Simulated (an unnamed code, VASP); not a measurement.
# CuF2 (CuF2 monolayer) in two plane-wave programs, part 3 of 3

Wanted: the spread between two codes on one cell, functional and k mesh. The cell is taken from a series of runs on this material, whose earlier steps may have relaxed, scaled, displaced or heated it; both programs get it as it stands.

VASP 6.6.1 and the unnamed code.

So far: Starting point; the unnamed code: single point, LDA, DFT+U, pair 1; VASP: single point, LDA, DFT+U, pair 1; Comparison; Other set-ups; the unnamed code: single point, LDA, DFT+U, pair 2.

### Step 7. VASP: single point, LDA, DFT+U, pair 2

Level of this step: LDA, DFT+U (Cu d 10.5 eV), spin-polarised from a ferromagnetic start; plane waves and PAW (Cu, F) (VASP).

The same cell, functional (in two slightly different forms), mesh and smearing now go to VASP, with its own data sets.

INCAR reads:

```
SYSTEM = CuF2
PREC = Accurate
ENCUT = 520
EDIFF = 1E-06
NELM = 200
ISMEAR = -1
SIGMA = 0.05
LREAL = .FALSE.
ALGO = Normal
GGA = PW92
NBANDS = 53
ISPIN = 2
MAGMOM = 0.83 0.83 0.83 0.07 0.07 0.07 0.07 0.07 0.07
LDAU = .TRUE.
LDAUTYPE = 2
LDAUL = 2 -1
LDAUU = 10.5 0
LDAUJ = 0 0
LDAUPRINT = 1
LASPH = .TRUE.
LMAXMIX = 4
LORBIT = 11
LWAVE = .FALSE.
LCHARG = .FALSE.
ISIF = 2
GGA_COMPAT = .FALSE.
KPAR = 2
```

POSCAR reads:

```
CuF2
1.0
    3.7327980000      0.0000000000      0.0000000000
    0.0000000000     11.1983940000      0.0000000000
    0.0000000000      0.0000000000     15.0000000000
Cu F
3 6
Direct
    0.0000000000      0.0000000000      0.5000000000
    0.0000000000      0.3333333333      0.5000000000
    0.0000000000      0.6666666667      0.5000000000
    0.5000000000      0.0000000000      0.5000000000
    0.5000000000      0.3333333333      0.5000000000
    0.5000000000      0.6666666667      0.5000000000
    0.0000000000      0.1666666667      0.5000000000
    0.0000000000      0.5000000000      0.5000000000
    0.0000000000      0.8333333333      0.5000000000
```

KPOINTS reads:

```
Automatic mesh
0
Gamma
9 3 1
0 0 0
```

PAW data sets: Cu and F (LDA family, release 64).

The run is started by

```sh
> mpirun -np 2 vasp_std
```

Numbers of over 12 decimals in the logs are rounded to 6 here.

Output:

```text
[banner, memory and clock lines left out]
running    2 mpi-ranks, on    1 nodes
[...]
[... a notice as in an earlier step ...]

 LDA part: xc-table for (Slater(with rela. corr.)+PW92), standard interpolation
 POSCAR, INCAR and KPOINTS ok, starting setup
[...]
entering main loop
       N       E                     dE             d eps       ncg     rms          rms(c)
DAV:   1     0.828998960192E+03    0.82900E+03   -0.28854E+04  2120   0.116E+03
DAV:   2     0.135255487694E+03   -0.69374E+03   -0.64024E+03  2699   0.307E+02
DAV:   3    -0.257778081240E+02   -0.16103E+03   -0.15800E+03  2611   0.178E+02
DAV:   4    -0.342270062985E+02   -0.84492E+01   -0.84299E+01  2697   0.565E+01
[...]
DAV:  24    -0.337451558476E+02   -0.28452E-05   -0.76471E-08  1619   0.184E-03    0.216E-04
DAV:  25    -0.337451580023E+02   -0.21547E-05   -0.65999E-08  1534   0.168E-03    0.133E-04
DAV:  26    -0.337451586560E+02   -0.65369E-06   -0.37112E-08  1611   0.139E-03
   1 F= -.33745159E+02 E0= -.33745159E+02  d E =-.244348E-10  mag=     3.0000
```

From OUTCAR (step 7):

```text
  Total       -9.2818707     -9.2818880     -0.2486973      0.0000000      0.0000000      0.0000000
  in kB      -23.7172648    -23.7173091     -0.6354776      0.0000000      0.0000000      0.0000000
  external PRESSURE =     -16.0233505 kB  Pullay stress =       0.0000000 kB

 POSITION                                       TOTAL-FORCE (eV/Angst)
 -----------------------------------------------------------------------------------
      0.00000      0.00000      7.50000        -0.000000      0.000000      0.000000
      0.00000      3.73280      7.50000         0.000000      0.000000      0.000000
      0.00000      7.46560      7.50000        -0.000000     -0.000000      0.000000
      1.86640      0.00000      7.50000         0.000000      0.000000     -0.000000
      1.86640      3.73280      7.50000         0.000000      0.000000     -0.000000
      1.86640      7.46560      7.50000         0.000000      0.000000     -0.000000
      0.00000      1.86640      7.50000         0.000000      0.000000      0.000000
      0.00000      5.59920      7.50000        -0.000000      0.000000      0.000000
      0.00000      9.33199      7.50000        -0.000000      0.000000      0.000000
 -----------------------------------------------------------------------------------
    total drift:                               -0.000000      0.000000      0.000000

  FREE ENERGIE OF THE ION-ELECTRON SYSTEM (eV)
  ---------------------------------------------------
  free  energy   TOTEN  =       -33.7451586560 eV

  energy  without entropy=      -33.7451586559  energy(sigma->0) =      -33.74515866

 magnetization (x)
# of ion       s       p       d       tot
------------------------------------------
    1        0.007   0.008   0.895   0.910
    2        0.007   0.008   0.895   0.910
    3        0.007   0.008   0.895   0.910
    4        0.004   0.045   0.000   0.049
    5        0.004   0.045   0.000   0.049
    6        0.004   0.045   0.000   0.049
    7        0.004   0.045   0.000   0.049
    8        0.004   0.045   0.000   0.049
    9        0.004   0.045   0.000   0.049
--------------------------------------------------
tot          0.045   0.294   2.685   3.024

[... 1 part as in an earlier step ...]

[... 2 further parts left out ...]
[key lines of the parts left out:]
E-fermi :  -5.4410
```

### Step 8. Side by side

What differs besides the data sets and the points named for the pairs above, as far as they apply: the data sets hold 99 valence electrons in the unnamed code (on its default PAW (the set named soft_2) files) and 75 in VASP. Total energies have different zeros and are not compared.

Both answers:

| quantity | unnamed code | VASP | difference |
| --- | --- | --- | --- |
| gap on the k mesh (eV) | 2.204 | 3.526 | -1.321 |
| total moment (μB) | 3.00 | 3.00 | 0.00 |
| moment on Cu1 (μB) | 0.83 | 0.91 | -0.08 |
| moment on Cu2 (μB) | 0.83 | 0.91 | -0.08 |
| moment on Cu3 (μB) | 0.83 | 0.91 | -0.08 |
| moment on F4 (μB) | 0.07 | 0.05 | +0.02 |
| moment on F5 (μB) | 0.07 | 0.05 | +0.02 |
| moment on F6 (μB) | 0.07 | 0.05 | +0.02 |
| moment on F7 (μB) | 0.07 | 0.05 | +0.02 |
| moment on F8 (μB) | 0.07 | 0.05 | +0.02 |

A gap on the mesh is an upper bound, since the band edges may lie between its points. Where the cell holds vacuum, a pressure given here is an average over it and none of the material.

### Step 9. The unnamed code: single point, LDA, DFT+U, pair 3

A single point takes one fixed geometry, so differences don't come from the geometry; what else differs is listed under the comparison.

The cell is taken from a series of runs on this material, whose earlier steps may have relaxed, scaled, displaced or heated it; both programs get it as it stands.

input.yaml reads:

```yaml
crystal:
  lattice:
    - [3.732798, 0.0, 0.0]
    - [0.0, 11.198394, 0.0]
    - [0.0, 0.0, 15.0]
  atoms:
    - { symbol: Cu, position: [0.0, 0.0, 0.5], spin: 1.0 }
    - { symbol: Cu, position: [0.0, 0.333333333, 0.5], spin: 1.0 }
    - { symbol: Cu, position: [0.0, 0.666666667, 0.5], spin: -1.0 }
    - { symbol: F, position: [0.5, 0.0, 0.5] }
    - { symbol: F, position: [0.5, 0.333333333, 0.5] }
    - { symbol: F, position: [0.5, 0.666666667, 0.5] }
    - { symbol: F, position: [0.0, 0.166666667, 0.5] }
    - { symbol: F, position: [0.0, 0.5, 0.5] }
    - { symbol: F, position: [0.0, 0.833333333, 0.5] }
magnetization:
  spin_polarized: true
kpoints:
  mp_grid: { grid: [9, 3, 1] }
hamiltonian:
  xc: lda
  hubbard:
    sites:
      - { species: Cu, l: d, u_eff: 10.5 }
      - { site: 0, l: d, u_eff: 10.5, starting_ns: [{ spin: up, occupation_matrix: cu1_major }, { spin: down, occupation_matrix: cu1_minor }] }
      - { site: 1, l: d, u_eff: 10.5, starting_ns: [{ spin: up, occupation_matrix: cu1_major }, { spin: down, occupation_matrix: cu1_minor }] }
      - { site: 2, l: d, u_eff: 10.5, starting_ns: [{ spin: up, occupation_matrix: cu1_minor }, { spin: down, occupation_matrix: cu1_major }] }
    projectors: ortho-atomic
    occupation_matrices:
      cu1_major:
        matrix:
          - [0.989, 0.0, 0.0, 0.0, 0.0]
          - [0.0, 0.996, 0.0, 0.0, 0.0]
          - [0.0, 0.0, 0.996, 0.0, 0.0]
          - [0.0, 0.0, 0.0, 0.992, 0.0]
          - [0.0, 0.0, 0.0, 0.0, 0.995]
      cu1_minor:
        matrix:
          - [0.988, 0.0, 0.0, 0.0, 0.0]
          - [0.0, 0.997, 0.0, 0.0, 0.0]
          - [0.0, 0.0, 0.997, 0.0, 0.0]
          - [0.0, 0.0, 0.0, 0.186, 0.0]
          - [0.0, 0.0, 0.0, 0.0, 0.996]
scf:
  occupations: { method: fermi_dirac, width: 0.05 }
output:
  eigenvalues: true
```

The run is started by

```sh
> dft run input.yaml --threads 4 --pin off --max-ram 8192MiB --backend cpu --events-out ev --progress --plain --runs-dir out
```

Output:

```text
[...]
Crystal: 9 atoms, lattice volume = 627.020 Å³
Basis set: ecut = 420 eV, 12235 PW (Γ)
Bands: 62, of which v1, the nominal top of the filled ones, is band 50 counted from 1 (49 counted from 0)
Symmetry: 8 space group operations
[...]
k-points: 10 of 27
[...]
Starting moments: Σ|m| = 3 μB on 3 of 9 sites
[...]
k-point 1 ↑: bands = [... 46 lower, -6.8598, -6.7784, -6.7493, -6.6917, -3.1282, -0.6504, -0.0164, 1.3709, ... 8 higher]
  k-point 2 ↑: bands = [... 46 lower, -6.8683, -6.7743, -6.6538, -6.5943, -2.9350, -0.6492, 0.9674, 1.0357, ... 8 higher]
  k-point 9 ↓: bands = [... 46 lower, -6.5672, -6.3772, -6.0421, -2.2930, -1.4529, 1.9142, 2.2871, 2.4877, ... 8 higher]
Occupation matrices written to <dir>
[key lines of the parts left out:]
SCF converged after 17 iterations
Magnetization: 1.0000 μB (50.0000 up, 49.0000 down)
Free energy (F): -24419.322708 eV
Fermi energy:    -4.599592 eV
```

Wall time 19 s (4 threads of Arm Neoverse V2, shared host); peak memory 1.5 GiB.

### Step 10. VASP: single point, LDA, DFT+U, pair 3

The same cell, functional (in two slightly different forms), mesh and smearing now go to VASP, with its own data sets.

Edit INCAR of step 7 so:

```diff
@@ -10,5 +10,5 @@
 GGA = PW92
-NBANDS = 53
+NBANDS = 52
 ISPIN = 2
-MAGMOM = 0.83 0.83 0.83 0.07 0.07 0.07 0.07 0.07 0.07
+MAGMOM = 0.81 0.81 -0.8 0.06 0.06 -0.06 0.07 0 0
 LDAU = .TRUE.
```

POSCAR is that of step 7.

KPOINTS is that of step 7.

The run is started by

```sh
> mpirun -np 2 vasp_std
```

Output:

```text
[... set-up lines as in an earlier step ...]
 entering main loop
       N       E                     dE             d eps       ncg     rms          rms(c)
DAV:   1     0.833914890533E+03    0.83391E+03   -0.28895E+04  2080   0.118E+03
DAV:   2     0.140570718826E+03   -0.69334E+03   -0.64535E+03  2688   0.311E+02
DAV:   3    -0.257587568807E+02   -0.16633E+03   -0.16328E+03  2640   0.184E+02
DAV:   4    -0.342876292261E+02   -0.85289E+01   -0.85099E+01  2684   0.574E+01
[...]
DAV:  25    -0.337890173970E+02   -0.24752E-05   -0.22243E-07  1696   0.314E-03    0.552E-04
DAV:  26    -0.337890191841E+02   -0.17872E-05   -0.86674E-08  1520   0.256E-03    0.296E-04
DAV:  27    -0.337890196718E+02   -0.48764E-06   -0.59103E-08  1552   0.201E-03
   1 F= -.33789020E+02 E0= -.33789020E+02  d E =-.214115E-10  mag=     1.0000
```

Parts of OUTCAR (step 10):

```text
  Total       -9.4818613     -9.4391350     -0.2491972      0.0000000      0.0000000      0.0000000
  in kB      -24.2282858    -24.1191107     -0.6367548      0.0000000      0.0000000      0.0000000
  external PRESSURE =     -16.3280504 kB  Pullay stress =       0.0000000 kB

 POSITION                                       TOTAL-FORCE (eV/Angst)
 -----------------------------------------------------------------------------------
      0.00000      0.00000      7.50000         0.000000     -0.021634      0.000000
      0.00000      3.73280      7.50000         0.000000      0.021634      0.000000
      0.00000      7.46560      7.50000         0.000000      0.000000      0.000000
      1.86640      0.00000      7.50000         0.000000     -0.011675      0.000000
      1.86640      3.73280      7.50000         0.000000      0.011675      0.000000
      1.86640      7.46560      7.50000         0.000000      0.000000      0.000000
      0.00000      1.86640      7.50000         0.000000      0.000000      0.000000
      0.00000      5.59920      7.50000         0.000000     -0.006626      0.000000
      0.00000      9.33199      7.50000         0.000000      0.006626      0.000000
 -----------------------------------------------------------------------------------
    total drift:                               -0.000000     -0.000002      0.000000

  FREE ENERGIE OF THE ION-ELECTRON SYSTEM (eV)
  ---------------------------------------------------
  free  energy   TOTEN  =       -33.7890196718 eV

  energy  without entropy=      -33.7890196718  energy(sigma->0) =      -33.78901967

 magnetization (x)
# of ion       s       p       d       tot
------------------------------------------
    1        0.004   0.005   0.888   0.897
    2        0.004   0.005   0.888   0.897
    3       -0.001  -0.002  -0.882  -0.885
    4        0.004   0.044   0.000   0.048
    5        0.004   0.044   0.000   0.048
    6       -0.004  -0.043   0.000  -0.046
    7        0.004   0.045   0.000   0.048
    8        0.000   0.000   0.000   0.000
    9        0.000   0.000   0.000   0.000
--------------------------------------------------
tot          0.015   0.098   0.895   1.008

[... 2 parts as in an earlier step ...]

[... 1 further part left out ...]
[key lines of the parts left out:]
E-fermi :  -5.4533
```

### Step 11. Side by side

What differs besides the data sets and the points named for the pairs above, as far as they apply: the data sets hold 99 valence electrons in the unnamed code (on its default PAW (the set named soft_2) files) and 75 in VASP. Total energies have different zeros and are not compared.

Both answers:

| quantity | unnamed code | VASP | difference |
| --- | --- | --- | --- |
| gap on the k mesh (eV) | 2.704 | 3.691 | -0.987 |
| total moment (μB) | 1.00 | 1.00 | 0.00 |
| moment on Cu1 (μB) | 0.81 | 0.90 | -0.08 |
| moment on Cu2 (μB) | 0.81 | 0.90 | -0.08 |
| moment on Cu3 (μB) | -0.80 | -0.89 | +0.08 |
| moment on F4 (μB) | 0.06 | 0.05 | +0.02 |
| moment on F5 (μB) | 0.06 | 0.05 | +0.02 |
| moment on F7 (μB) | 0.07 | 0.05 | +0.02 |
| moment on F6 (μB) | -0.06 | -0.05 | -0.02 |

A gap on the mesh is an upper bound, since the band edges may lie between its points. Where the cell holds vacuum, a pressure given here is an average over it and none of the material.

### Step 12. Outcome

```yaml
difference_in_gap_on_the_k_mesh_single_point_lda_dft_u_pair_1: -0.99 eV
difference_in_gap_on_the_k_mesh_single_point_lda_dft_u_pair_2: -1.3 eV
difference_in_gap_on_the_k_mesh_single_point_lda_dft_u_pair_3: -0.99 eV
```

In words: The difference in gap on the k mesh is -1.3 eV (single point, LDA, DFT+U, pair 2). The data sets hold unlike numbers of valence electrons (99 in the unnamed code and 75 in VASP), so part of the differences may come from the potentials. Single point, LDA, DFT+U, pair 1, VASP with the data sets Cu_sv_GW and F and a cutoff of 610 eV: the difference in gap on the k mesh goes from -0.99 to -1.5 eV. What causes the difference of the single point, LDA, DFT+U, pair 2 pair stays open here. What causes the difference of the single point, LDA, DFT+U, pair 3 pair stays open here. Pairs 1 and 2 hold one cell, so they aren't independent. How closely two codes agree says nothing of how well the functional describes the real material.

[Lines on the potential files, build, host, timing and source positions are cut from VASP's logs without a mark.]

[Logs are printed without paths, hosts, clocks, repeated set-up lines and the standing remarks that a program may print on its own settings, such as how far it seeks lower states.]

[Hosts, paths, dates, database ids (printed as entryN), source tags and the programs' standing remarks are cut or masked in the printed files.]

[VASP runs that did not converge can be left out without a line of their own.]
